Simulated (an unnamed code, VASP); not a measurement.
# H6PbCBr3N: VASP beside the unnamed code

Aim: how closely do two programs agree when they are given the same cell, functional and k mesh? The cell is taken from a series of runs on this material, whose earlier steps may have relaxed, scaled, displaced or heated it; both programs get it as it stands.

Method: plane waves, with VASP 6.6.1 beside it; HF with an exact-exchange share of 1, in the unnamed code.

### Step 1. The structure

The structure is monoclinic, space group Pm (No. 6). Conventional cell: a = 6.039 Å, b = 6.060 Å, c = 6.128 Å, α = 90.00°, β = 90.07°, γ = 90.00°. Nearest to H lie 1 N at 1.04 Å. H has 1 N at 1.04 Å nearest. Nearest to H lie 1 C at 1.09 Å. Nearest to H lie 1 C at 1.10 Å. Nearest to Pb lie 6 Br at 2.98 to 3.11 Å. Nearest to C lie 3 H at 1.09 to 1.10 Å and 1 N at 1.49 Å. Farther neighbours and most contacts between anions are not listed.

Coordinates:

```xyz
12
Lattice="6.0385 0.0000 0.0000 0.0000 6.0597 0.0000 -0.0077 0.0000 6.1282" Properties=species:S:1:pos:R:3 pbc="T T T"
H     1.3105    5.2241    5.9332
H     1.0720    0.0000    1.2173
H     4.9819    5.1625    0.3776
H     5.2433    0.0000    4.9743
H     4.9819    0.8972    0.3776
H     1.3105    0.8356    5.9332
Pb    2.8662    3.0298    2.9292
C     5.4108    0.0000    6.0578
Br    2.5893    3.0298    5.9612
Br    2.6219    0.0000    3.1420
Br    5.8331    3.0298    2.7009
N     0.8488    0.0000    0.1990
```

### Step 2. VASP: single point, HF with an exact-exchange share of 1

A single point takes one fixed geometry, so differences don't come from the geometry; what else differs is listed under the comparison.

Lines of VASP's logs that name or quote its potential files are left out.

The run reads the wave functions of an earlier VASP run, which isn't shown here.

File INCAR:

```
SYSTEM = H6PbCBr3N
PREC = Accurate
ENCUT = 520
EDIFF = 1E-06
NELM = 100
ISMEAR = 0
SIGMA = 0.01
LREAL = .FALSE.
ALGO = Normal
LHFCALC = .TRUE.
AEXX = 1
GGA = PE
ALDAC = 0
AGGAC = 0
LASPH = .TRUE.
NBANDS = 37
PRECFOCK = Fast
LORBIT = 11
LWAVE = .FALSE.
LCHARG = .FALSE.
NCORE = 8
ISIF = 2
```

File POSCAR:

```
H6PbCBr3N
1.0
    6.0385310000      0.0000000000      0.0000000000
    0.0000000000      6.0596800000      0.0000000000
   -0.0076790000      0.0000000000      6.1281740000
H Pb C Br N
6 1 1 3 1
Direct
    0.2182580000      0.8621010000      0.9681900000
    0.1777860000      0.0000000000      0.1986360000
    0.8250950000      0.8519440000      0.0616190000
    0.8693410000      0.0000000000      0.8117150000
    0.8250950000      0.1480560000      0.0616190000
    0.2182580000      0.1378990000      0.9681900000
    0.4752660000      0.5000000000      0.4779940000
    0.8973110000      0.0000000000      0.9885200000
    0.4300280000      0.5000000000      0.9727480000
    0.4348520000      0.0000000000      0.5127080000
    0.9665380000      0.5000000000      0.4407360000
    0.1406060000      0.0000000000      0.0324650000
```

File KPOINTS:

```
Automatic mesh
0
Gamma
2 2 2
0 0 0
```

Potentials, in the order of the species: H, Pb_d, C, Br and N (PBE family, release 64).

Started as:

```sh
> mpirun -np 8 vasp_std
```

Numbers of over 12 decimals in the logs are rounded to 6 here.

What it wrote:

```text
[banner, memory and clock lines left out]
running    8 mpi-ranks, on    1 nodes
 distrk:  each k-point on    8 cores,    1 groups
 distr:  one band on    8 cores,    1 groups

 POSCAR found type information on POSCAR H PbC BrN
 POSCAR found :  5 types and      12 ions
|                                                                             |
|           W    W    AA    RRRRR   N    N  II  N    N   GGGG   !!!           |
|           W    W   A  A   R    R  NN   N  II  NN   N  G    G  !!!           |
|           W    W  A    A  R    R  N N  N  II  N N  N  G       !!!           |
|           W WW W  AAAAAA  RRRRR   N  N N  II  N  N N  G  GGG   !            |
|           WW  WW  A    A  R   R   N   NN  II  N   NN  G    G                |
|           W    W  A    A  R    R  N    N  II  N    N   GGGG   !!!           |
|                                                                             |
|     For optimal performance we recommend to set                             |
|       NCORE = 2 up to number-of-cores-per-socket                            |
|     NCORE specifies how many cores store one orbital (NPAR=cpu/NCORE).      |
|     This setting can greatly improve the performance of VASP for DFT.       |
|     The default, NCORE=1 might be grossly inefficient on modern             |
|     multi-core architectures or massively parallel machines. Do your        |
|     Unfortunately you need to use the default for GW and RPA                |
|     calculations (for HF NCORE is supported but not extensively tested      |
|     yet).                                                                   |
|                                                                             |

 LDA part: xc-table for (Slater+PW92), standard interpolation
 found WAVECAR, reading the header
 POSCAR, INCAR and KPOINTS ok, starting setup
 FFT: planning ... GRIDC
 FFT: planning ... GRID_SOFT
 FFT: planning ... GRID
 reading WAVECAR
 the WAVECAR file was read successfully
 initial charge from wavefunction
 entering main loop
       N       E                     dE             d eps       ncg     rms          rms(c)
DAV:   1    -0.980617269617E+02   -0.98062E+02   -0.77333E+00   607   0.217E+01    0.371E+00
DAV:   2    -0.985731087250E+02   -0.51138E+00   -0.13039E+00   741   0.685E+00    0.335E+00
DAV:   3    -0.985702342463E+02    0.28745E-02   -0.12742E-01   677   0.186E+00    0.208E+00
DAV:   4    -0.985382617963E+02    0.31972E-01   -0.29336E-02   685   0.101E+00    0.113E+00
DAV:   5    -0.985256702152E+02    0.12592E-01   -0.17375E-02   667   0.836E-01    0.570E-01
DAV:   6    -0.985222679908E+02    0.34022E-02   -0.85794E-03   698   0.576E-01    0.291E-01
DAV:   7    -0.985213404892E+02    0.92750E-03   -0.33402E-03   726   0.353E-01    0.163E-01
DAV:   8    -0.985209991209E+02    0.34137E-03   -0.12451E-03   698   0.211E-01    0.101E-01
DAV:   9    -0.985208903380E+02    0.10878E-03   -0.61664E-04   638   0.134E-01    0.699E-02
DAV:  10    -0.985208753830E+02    0.14955E-04   -0.30365E-04   679   0.840E-02    0.542E-02
DAV:  11    -0.985208772475E+02   -0.18646E-05   -0.12601E-04   651   0.498E-02    0.440E-02
DAV:  12    -0.985208755416E+02    0.17059E-05   -0.41258E-05   666   0.283E-02    0.337E-02
DAV:  13    -0.985208732042E+02    0.23374E-05   -0.14085E-05   667   0.173E-02    0.237E-02
DAV:  14    -0.985208724544E+02    0.74981E-06   -0.69854E-06   682   0.119E-02
   1 F= -.98520872E+02 E0= -.98520872E+02  d E =-.315805E-69
```

Parts of OUTCAR (step 2):

```text
ion  position               nearest neighbor table
   1  0.218  0.862  0.968-  12 1.04
   2  0.178  0.000  0.199-  12 1.04
   3  0.825  0.852  0.062-   8 1.09
   4  0.869  0.000  0.812-   8 1.10
   5  0.825  0.148  0.062-   8 1.09
   6  0.218  0.138  0.968-  12 1.04
   7  0.475  0.500  0.478-  11 2.98   9 3.04  10 3.05  10 3.05  11 3.08   9 3.11
   8  0.897  0.000  0.989-   3 1.09   5 1.09   4 1.10  12 1.49
   9  0.430  0.500  0.973-   7 3.04   7 3.11
  10  0.435  0.000  0.513-   7 3.05   7 3.05
  11  0.967  0.500  0.441-   7 2.98   7 3.08
  12  0.141  0.000  0.032-   1 1.04   6 1.04   2 1.04   8 1.49

  LATTYP: Found a simple monoclinic cell.
 ALAT       =     6.0385310000
 B/A-ratio  =     1.0035023419
 C/A-ratio  =     1.0148459636
 COS(beta)  =    -0.0012530640

 Subroutine GETGRP returns: Found  2 space group operations
 (whereof  2 operations were pure point group operations)

The static configuration has the point symmetry C_1h.

 Found      8 irreducible k-points:

   k-points           NKPTS =      8   k-points in BZ     NKDIM =      8   number of bands    NBANDS=     37

   dimension x,y,z NGX =    48 NGY =   48 NGZ =   48
   dimension x,y,z NGXF=    96 NGYF=   96 NGZF=   96

   ENCUT  =  520.0 eV  38.22 Ry    6.18 a.u.  11.23 11.27 11.39*2*pi/ulx,y,z

   NELECT =      50.0000    total number of electrons

 k-points in reciprocal lattice and weights: Automatic mesh
   0.00000000  0.00000000  0.00000000       0.125
   0.50000000  0.00000000 -0.00000000       0.125
   0.00000000  0.50000000  0.00000000       0.125
   0.50000000  0.50000000 -0.00000000       0.125
   0.00000000  0.00000000  0.50000000       0.125
   0.50000000  0.00000000  0.50000000       0.125
   0.00000000  0.50000000  0.50000000       0.125
   0.50000000  0.50000000  0.50000000       0.125

  exchange ACFDT corr.  =         0.00000000  see jH, gK, PRB 81, 115126

 average (electrostatic) potential at core
       1 -21.6528       2 -21.6506       3 -18.5389       4 -18.5250       5 -18.5389
       6 -21.6528       7 -71.5607       8 -36.9896       9 -47.1347      10 -47.0857
      11 -46.7375      12 -48.4366

 E-fermi :  -2.4622

 k-point     1 :       0.0000    0.0000    0.0000
  band No.  band energies     occupation
    ...
     21      -5.4871      2.00000
     22      -5.4134      2.00000
     23      -5.2431      2.00000
     24      -4.9655      2.00000
     25      -4.9347      2.00000
     26       7.8639      0.00000
     27       9.2690      0.00000
     28       9.5098      0.00000
     29       9.6403      0.00000
     30       9.9968      0.00000
    ...

 k-point     2 :       0.5000    0.0000   -0.0000
  band No.  band energies     occupation
    ...
     21      -5.3989      2.00000
     22      -5.3490      2.00000
     23      -5.1887      2.00000
     24      -5.1273      2.00000
     25      -3.9549      2.00000
     26       6.9621      0.00000
     27       8.4417      0.00000
     28       9.2869      0.00000
     29       9.3173      0.00000
     30       9.5096      0.00000
    ...

 k-point     3 :       0.0000    0.5000    0.0000
  band No.  band energies     occupation
    ...
     21      -5.6038      2.00000
     22      -5.2678      2.00000
     23      -5.1940      2.00000
     24      -4.9618      2.00000
     25      -4.3042      2.00000
     26       6.9244      0.00000
     27       9.0456      0.00000
     28       9.4944      0.00000
     29       9.5253      0.00000
     30       9.9472      0.00000
    ...

  Total        1.5024273      0.4042977     -0.0011147      0.0000000      0.0000000      0.1901552
  in kB       10.7347507      2.8886820     -0.0079641      0.0000000      0.0000000      1.3586476
  external PRESSURE =       4.5384895 kB  Pullay stress =       0.0000000 kB

  energy-cutoff  :      520.00
  volume of cell :      224.24
      direct lattice vectors                 reciprocal lattice vectors
     6.038531000  0.000000000  0.000000000     0.165603191  0.000000000  0.000207512
     0.000000000  6.059680000  0.000000000     0.000000000  0.165025216  0.000000000
    -0.007679000  0.000000000  6.128174000     0.000000000  0.000000000  0.163180745

 POSITION                                       TOTAL-FORCE (eV/Angst)
 -----------------------------------------------------------------------------------
      1.31052      5.22406      5.93324        -0.623954      0.935690      0.370871
      1.07204      0.00000      1.21728        -0.464907      0.000000     -1.276170
      4.98189      5.16251      0.37761         0.338455      0.509330     -0.274682
      5.24331      0.00000      4.97433         0.226561      0.000000      0.697938
      4.98189      0.89717      0.37761         0.338455     -0.509330     -0.274682
      1.31052      0.83562      5.93324        -0.623954     -0.935690      0.370871
      2.86624      3.02984      2.92923         0.177141      0.000000      0.098985
      5.41085      0.00000      6.05782        -0.351013      0.000000     -0.108267
      2.58927      3.02984      5.96117        -0.016674      0.000000     -0.023027
      2.62193      0.00000      3.14196        -0.038514      0.000000      0.114457
      5.83309      3.02984      2.70091         0.027010      0.000000     -0.063163
      0.84880      0.00000      0.19895         1.011396      0.000000      0.366868
 -----------------------------------------------------------------------------------
    total drift:                               -0.009980     -0.000015     -0.020361

  FREE ENERGIE OF THE ION-ELECTRON SYSTEM (eV)
  ---------------------------------------------------
  free  energy   TOTEN  =       -98.5208724544 eV

  energy  without entropy=      -98.5208724544  energy(sigma->0) =      -98.52087245

 total charge
# of ion       s       p       d       tot
------------------------------------------
    1        0.609   0.089   0.000   0.699
    2        0.602   0.088   0.000   0.690
    3        0.655   0.051   0.000   0.706
    4        0.652   0.051   0.000   0.703
    5        0.655   0.051   0.000   0.706
    6        0.609   0.089   0.000   0.699
    7        1.649   0.234   9.856  11.739
    8        0.850   1.722   0.000   2.572
    9        1.599   3.405   0.003   5.007
   10        1.599   3.404   0.003   5.007
   11        1.599   3.394   0.003   4.996
   12        1.235   2.798   0.000   4.033
--------------------------------------------------
tot         12.314  15.377   9.866  37.556

[... 3 further parts left out ...]
```

The run ends at a pressure of 0.45 GPa, with forces up to 1.4 eV/Å.

[end of part 1 of 2]

[Lines on the potential files, build, host, timing and source positions are cut from VASP's logs without a mark.]

[Logs are printed without paths, hosts, clocks, repeated set-up lines and the standing remarks that a program may print on its own settings, such as how far it seeks lower states.]

[Hosts, paths, dates, database ids (printed as entryN), source tags and the programs' standing remarks are cut or masked in the printed files.]

[VASP runs that did not converge can be left out without a line of their own.]
